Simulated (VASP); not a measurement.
# LaMgO3 (Pm-3m) in VASP: single point with PBEsol

Aim: the single point of LaMgO3 with PBEsol.

All numbers are computed with VASP 6.6.1; they aren't measurements. Logs are shortened: lines on timing, memory, paths and dates and some standing lists are left out, and cuts for length are marked.

## (1) The cell of the first run

It takes space group Pm-3m (No. 221, cubic). Conventional cell: a = 3.946 Å, b = 3.946 Å, c = 3.946 Å, α = 90.00°, β = 90.00°, γ = 90.00°. La (site symmetry m-3m) has 12 O at 2.79 Å and 8 Mg at 3.42 Å within 3.7 Å. Mg (site symmetry m-3m) has 6 O at 1.97 Å within 2.6 Å. Within 2.6 Å of O (site symmetry 4/mmm) lie 2 Mg at 1.97 Å.

## (2) Single point, PBEsol

Input file INCAR:

```
PREC = Accurate ; ENCUT = 520
EDIFF = 1E-6 ; ISMEAR = 0
SIGMA = 0.15 ; LREAL = F
LASPH = T ; NELM = 100
ALGO = Normal ; ISIF = 2
LWAVE = F ; LCHARG = T
GGA = PS ; LELF = T
LVHAR = T ; NBANDS = 24
```

Input file KPOINTS:

```
regular mesh
0
Gamma
  6 6 6
```

Input file POSCAR:

```
LaMgO3
1.0
    3.9457890000      0.0000000000      0.0000000000
    0.0000000000      3.9457890000      0.0000000000
    0.0000000000      0.0000000000      3.9457890000
La Mg O
1 1 3
Direct
    0.0000000000      0.0000000000      0.0000000000
    0.5000000000      0.5000000000      0.5000000000
    0.5000000000      0.5000000000      0.0000000000
    0.5000000000      0.0000000000      0.5000000000
    0.0000000000      0.5000000000      0.5000000000
```

Potentials or basis: VASP PAW PBE potentials, release 64 (La, Mg, O).

On the command line:

```console
$ cat potpaw_PBE.64/La/POTCAR potpaw_PBE.64/Mg/POTCAR potpaw_PBE.64/O/POTCAR > POTCAR
$ mpirun -np 1 vasp_std > vasp.out
```

OUTCAR:

```text
PREC = Accurate
   ENCUT = 520
   EDIFF = 1E-6
   ISMEAR = 0
   LREAL = F
   LASPH = T
   NELM = 100
   ISIF = 2
   GGA = PS

 ion  position               nearest neighbor table
   1  0.000  0.000  0.000-   3 2.79   4 2.79   5 2.79   4 2.79   5 2.79   3 2.79   5 2.79   5 2.79
                             3 2.79   4 2.79   4 2.79   3 2.79   2 3.42   2 3.42   2 3.42   2 3.42
   2  0.500  0.500  0.500-   3 1.97   4 1.97   5 1.97   3 1.97   4 1.97   5 1.97   1 3.42   1 3.42
                             1 3.42   1 3.42   1 3.42   1 3.42   1 3.42   1 3.42
   3  0.500  0.500  0.000-   2 1.97   2 1.97   1 2.79   1 2.79   1 2.79   1 2.79
   4  0.500  0.000  0.500-   2 1.97   2 1.97   1 2.79   1 2.79   1 2.79   1 2.79
   5  0.000  0.500  0.500-   2 1.97   2 1.97   1 2.79   1 2.79   1 2.79   1 2.79

  LATTYP: Found a simple cubic cell.
 ALAT       =     3.9457890000

  Lattice vectors:

 A1 = (   3.9457890000,   0.0000000000,   0.0000000000)
 A2 = (   0.0000000000,   3.9457890000,   0.0000000000)
 A3 = (   0.0000000000,   0.0000000000,   3.9457890000)

Analysis of symmetry for initial positions (statically):
=====================================================================
 Subroutine PRICEL returns:
 Original cell was already a primitive cell.

 Routine SETGRP: Setting up the symmetry group for a
 simple cubic supercell.

 Subroutine GETGRP returns: Found 48 space group operations
 (whereof 48 operations were pure point group operations)
 out of a pool of 48 trial point group operations.

The static configuration has the point symmetry O_h .

Analysis of symmetry for dynamics (positions and initial velocities):
=====================================================================
 Subroutine PRICEL returns:
 Original cell was already a primitive cell.

 Routine SETGRP: Setting up the symmetry group for a
 simple cubic supercell.

 Subroutine GETGRP returns: Found 48 space group operations
 (whereof 48 operations were pure point group operations)
 out of a pool of 48 trial point group operations.

The dynamic configuration has the point symmetry O_h .

 Subroutine INISYM returns: Found 48 space group operations
 (whereof 48 operations are pure point group operations),
 and found     1 'primitive' translations

----------------------------------------------------------------------------------------

                                     Primitive cell

  volume of cell :      61.4330

  direct lattice vectors                    reciprocal lattice vectors
     3.945789000  0.000000000  0.000000000     0.253434738  0.000000000  0.000000000
     0.000000000  3.945789000  0.000000000     0.000000000  0.253434738  0.000000000
     0.000000000  0.000000000  3.945789000     0.000000000  0.000000000  0.253434738

  length of vectors
     3.945789000  3.945789000  3.945789000     0.253434738  0.253434738  0.253434738

  position of ions in fractional coordinates (direct lattice)
     0.000000000  0.000000000  0.000000000
     0.500000000  0.500000000  0.500000000
     0.500000000  0.500000000  0.000000000
     0.500000000  0.000000000  0.500000000
     0.000000000  0.500000000  0.500000000

  ion indices of the primitive-cell ions
   primitive index   ion index
                 1           1
                 2           2
                 3           3
                 4           4
                 5           5

----------------------------------------------------------------------------------------

 KPOINTS: regular mesh

Automatic generation of k-mesh.
 Grid dimensions read from file:
 generate k-points for:    6    6    6

 Generating k-lattice:

  Cartesian coordinates                     Fractional coordinates (reciprocal lattice)
     0.042239123  0.000000000  0.000000000     0.166666667  0.000000000  0.000000000
     0.000000000  0.042239123  0.000000000     0.000000000  0.166666667  0.000000000
     0.000000000  0.000000000  0.042239123     0.000000000  0.000000000  0.166666667

  Length of vectors
     0.042239123  0.042239123  0.042239123

  Shift w.r.t. Gamma in fractional coordinates (k-lattice)
     0.000000000  0.000000000  0.000000000

 Subroutine IBZKPT returns following result:
 ===========================================

 Found     20 irreducible k-points:

 Following reciprocal coordinates:
            Coordinates               Weight
  0.000000  0.000000  0.000000      1.000000
  0.166667  0.000000  0.000000      6.000000
  0.333333  0.000000  0.000000      6.000000
  0.500000  0.000000  0.000000      3.000000
  0.166667  0.166667  0.000000     12.000000
  0.333333  0.166667  0.000000     24.000000
[... 12 lines left out ...]
  0.500000  0.500000  0.333333      6.000000
  0.500000  0.500000  0.500000      1.000000
   k-points           NKPTS =     20   k-points in BZ     NKDIM =     20   number of bands    NBANDS=     24
   number of dos      NEDOS =    301   number of ions     NIONS =      5
   total plane-waves  NPLWV =  27000
   dimension x,y,z NGX =    30 NGY =   30 NGZ =   30
   dimension x,y,z NGXF=    60 NGYF=   60 NGZF=   60
   ions per type =               1   1   3
   NGX,Y,Z   is equivalent  to a cutoff of  12.64, 12.64, 12.64 a.u.
   NGXF,Y,Z  is equivalent  to a cutoff of  25.28, 25.28, 25.28 a.u.
 SYSTEM =  unknown system
   PREC   = accura    normal or accurate (medium, high low for compatibility)
   ISTART =      0    job   : 0-new  1-cont  2-samecut
   ICHARG =      2    charge: 1-file 2-atom 10-const
   ISPIN  =      1    spin polarized calculation?
   LNONCOLLINEAR =      F non collinear calculations
   LSORBIT =      F    spin-orbit coupling
   LASPH  =      T    aspherical Exc in radial PAW
   ENCUT  =  520.0 eV  38.22 Ry    6.18 a.u.   7.34  7.34  7.34*2*pi/ulx,y,z
   NELM   =    100;   NELMIN=  2; NELMDL= -5     # of ELM steps
   EDIFF  = 0.1E-05   stopping-criterion for ELM
   LREAL  =      F    real-space projection
   EDIFFG = 0.1E-04   stopping-criterion for IOM
   NSW    =      0    number of steps for IOM
   IBRION =     -1    ionic relax: 0-MD 1-quasi-New 2-CG
   NFREE  =      0    steps in history (QN), initial steepest desc. (CG)
   ISIF   =      2    stress and relaxation
   ISYM   =      2    0-nonsym 1-usesym 2-fastsym
   POTIM  = 0.5000    time-step for ionic-motion
   TEBEG  =    0.0;   TEEND  =   0.0 temperature during run
   PSTRESS=    0.0 pullay stress
   NELECT =      31.0000    total number of electrons
   NUPDOWN=      -1.0000    fix difference up-down
   EMIN   =  10.00;   EMAX   =-10.00  energy-range for DOS
   EFERMI =   0.00;   METHOD = LEGACY
   ISMEAR =     0;   SIGMA  =   0.15  broadening in eV -4-tet -1-fermi 0-gaus
   EFERMI_NEDOS =   21; number of points for ismear=-14 and -15
   IALGO  =     38    algorithm
   IMIX   =      4    mixing-type and parameters
     AMIX     =   0.40;   BMIX     =  1.00
     AMIX_MAG =   1.60;   BMIX_MAG =  1.00
  volume/ion in A,a.u.               =      12.29        82.91
  Fermi-wavevector in a.u.,A,eV,Ry     =   1.303351  2.462977 23.112557  1.698725
  Thomas-Fermi vector in A             =   2.434359
   LORBIT       =      0    0 simple, 1 ext, 2 COOP (PROOUT), +10 PAW based schemes
   GGA     = PS    functional components
   LHFCALC =     F    Hartree Fock is set to
   AEXX    =    0.0000 exact exchange contribution
   IVDW    =     0    specifies the selected vdW correction
   LEPSILON=     F    determine dielectric tensor
   LRPA    =     F    only Hartree local field effects (RPA)
 non-spin polarized calculation
 Gauss-broadening in eV      SIGMA  =   0.15
  energy-cutoff  :      520.00
  volume of cell :       61.43
 maximum number of plane-waves:      1675
 NGX is ok and might be reduce to    30
   NGX = 15   NGY = 15   NGZ = 15

 number of electron      30.9999992 magnetization

 Free energy of the ion-electron system (eV)
  ---------------------------------------------------
  ext. energy  EPLUGINS =         0.00000000
  ---------------------------------------------------
  free energy    TOTEN  =       -35.63171199 eV

  energy without entropy =      -35.56231766  energy(sigma->0) =      -35.59701482

 E-fermi :   5.1872     XC(G=0): -11.2998

 val. band max:        5.1751894769   @ k =   0.3333   0.3333   0.1667
 cond. band min:       5.2210798984   @ k =   0.3333   0.3333   0.0000
 fundamental gap:      0.0458904215
 Fermi energy:         5.1871582376

 k-point     1 :       0.0000    0.0000    0.0000
  band No.  band energies     occupation
      1     -25.5295      2.00000
      2     -11.6279      2.00000
      3     -10.1763      2.00000
      4     -10.1763      2.00000
      5      -9.0275      2.00000
      6      -9.0275      2.00000
[... 16 lines left out ...]
     23       9.7475      0.00000
     24       9.7475      0.00000

 k-point     2 :       0.1667    0.0000    0.0000
  band No.  band energies     occupation
      1     -25.5172      2.00000
      2     -11.7236      2.00000
      3     -10.4087      2.00000
      4     -10.1644      2.00000
      5      -9.0038      2.00000
      6      -9.0038      2.00000
[... 16 lines left out ...]
     23       9.6784      0.00000
     24       9.7273      0.00000

 k-point     3 :       0.3333    0.0000    0.0000
  band No.  band energies     occupation
      1     -25.4923      2.00000
      2     -11.9612      2.00000
      3     -10.5956      2.00000
      4     -10.1398      2.00000
      5      -8.9556      2.00000
      6      -8.9556      2.00000
[... 16 lines left out ...]
     23       9.6406      0.00000
     24      10.4951      0.00000

 k-point     4 :       0.5000    0.0000    0.0000
  band No.  band energies     occupation
      1     -25.4798      2.00000
      2     -12.0905      2.00000
      3     -10.6282      2.00000
      4     -10.1273      2.00000
      5      -8.9310      2.00000
      6      -8.9310      2.00000
[... 16 lines left out ...]
     23       9.6321      0.00000
     24      10.9455      0.00000

 k-point     5 :       0.1667    0.1667    0.0000
  band No.  band energies     occupation
      1     -25.5052      2.00000
      2     -11.7511      2.00000
      3     -10.5683      2.00000
      4     -10.2416      2.00000
      5      -8.9806      2.00000
      6      -8.7788      2.00000
[... 16 lines left out ...]
     23       9.6407      0.00000
     24       9.9778      0.00000

 k-point     6 :       0.3333    0.1667    0.0000
  band No.  band energies     occupation
      1     -25.4811      2.00000
      2     -11.8725      2.00000
      3     -10.7881      2.00000
      4     -10.2255      2.00000
      5      -8.9333      2.00000
      6      -8.7707      2.00000
[... 16 lines left out ...]
     23       9.5954      0.00000
     24      10.6268      0.00000
[... 271 lines left out ...]
 k-point    17 :       0.3333    0.3333    0.3333
  band No.  band energies     occupation
      1     -25.4277      2.00000
      2     -11.3831      2.00000
      3     -10.7154      2.00000
      4     -10.7154      2.00000
      5      -9.0771      2.00000
      6      -9.0771      2.00000
[... 16 lines left out ...]
     23       9.7028      0.00000
     24      11.3168      0.00000

 k-point    18 :       0.5000    0.3333    0.3333
  band No.  band energies     occupation
      1     -25.4174      2.00000
      2     -11.1805      2.00000
      3     -10.9450      2.00000
      4     -10.5194      2.00000
      5      -9.3238      2.00000
      6      -8.9409      2.00000
[... 16 lines left out ...]
     23       9.6606      0.00000
     24      11.2310      0.00000

 k-point    19 :       0.5000    0.5000    0.3333
  band No.  band energies     occupation
      1     -25.4073      2.00000
      2     -10.8746      2.00000
      3     -10.8746      2.00000
      4     -10.6716      2.00000
      5      -9.3052      2.00000
      6      -9.1375      2.00000
[... 16 lines left out ...]
     23       9.6161      0.00000
     24      10.7572      0.00000

 k-point    20 :       0.5000    0.5000    0.5000
  band No.  band energies     occupation
      1     -25.3976      2.00000
      2     -10.6385      2.00000
      3     -10.6385      2.00000
      4     -10.6385      2.00000
      5      -9.4464      2.00000
      6      -9.4464      2.00000
[... 16 lines left out ...]
     23       9.6897      0.00000
     24      10.5062      0.00000

------------------------ aborting loop because EDIFF is reached ----------------------------------------

  FORCE on cell =-STRESS in cart. coord.  units (eV):
  Direction    XX          YY          ZZ          XY          YZ          ZX
  --------------------------------------------------------------------------------------
  -------------------------------------------------------------------------------------
  Total       -2.2813988     -2.2813988     -2.2813988     -0.0000000      0.0000000     -0.0000000
  in kB      -59.4990767    -59.4990767    -59.4990767     -0.0000000      0.0000000     -0.0000000
  external PRESSURE =     -59.4990767 kB  Pullay stress =       0.0000000 kB

 VOLUME and BASIS-vectors are now :
 -----------------------------------------------------------------------------
  energy-cutoff  :      520.00
  volume of cell :       61.43
      direct lattice vectors                 reciprocal lattice vectors
     3.945789000  0.000000000  0.000000000     0.253434738  0.000000000  0.000000000
     0.000000000  3.945789000  0.000000000     0.000000000  0.253434738  0.000000000
     0.000000000  0.000000000  3.945789000     0.000000000  0.000000000  0.253434738

 POSITION                                       TOTAL-FORCE (eV/Angst)
 -----------------------------------------------------------------------------------
      0.00000      0.00000      0.00000         0.000000      0.000000      0.000000
      1.97289      1.97289      1.97289         0.000000      0.000000      0.000000
      1.97289      1.97289      0.00000         0.000000      0.000000      0.000000
      1.97289      0.00000      1.97289         0.000000      0.000000      0.000000
      0.00000      1.97289      1.97289         0.000000      0.000000      0.000000
 -----------------------------------------------------------------------------------
    total drift:                                0.000000      0.000000     -0.000000

  FREE ENERGIE OF THE ION-ELECTRON SYSTEM (eV)
  ---------------------------------------------------
  free  energy   TOTEN  =       -35.6317119854 eV

  energy  without entropy=      -35.5623176629  energy(sigma->0) =      -35.59701482
```

It took 60 s on 1 thread of Intel Xeon 8259CL, shared host; peak memory 0.2 GiB.

What came out:

- Free energy: -35.6317 eV
- Pressure: -5.9 GPa
- Band gap on the k mesh: zero (an odd number of electrons rules out a gap without spin polarisation)

Caveat: the cell stands under tension; the PAW data sets were made with another functional, which shifts forces and pressure a little; spin-orbit coupling is left out, which moves the levels of the heavy elements; an odd number of electrons without spin polarisation forces a metal; a magnetic or distorted state may lie lower.

The gap in the log of VASP goes by the Fermi energy; the results here count the filled bands.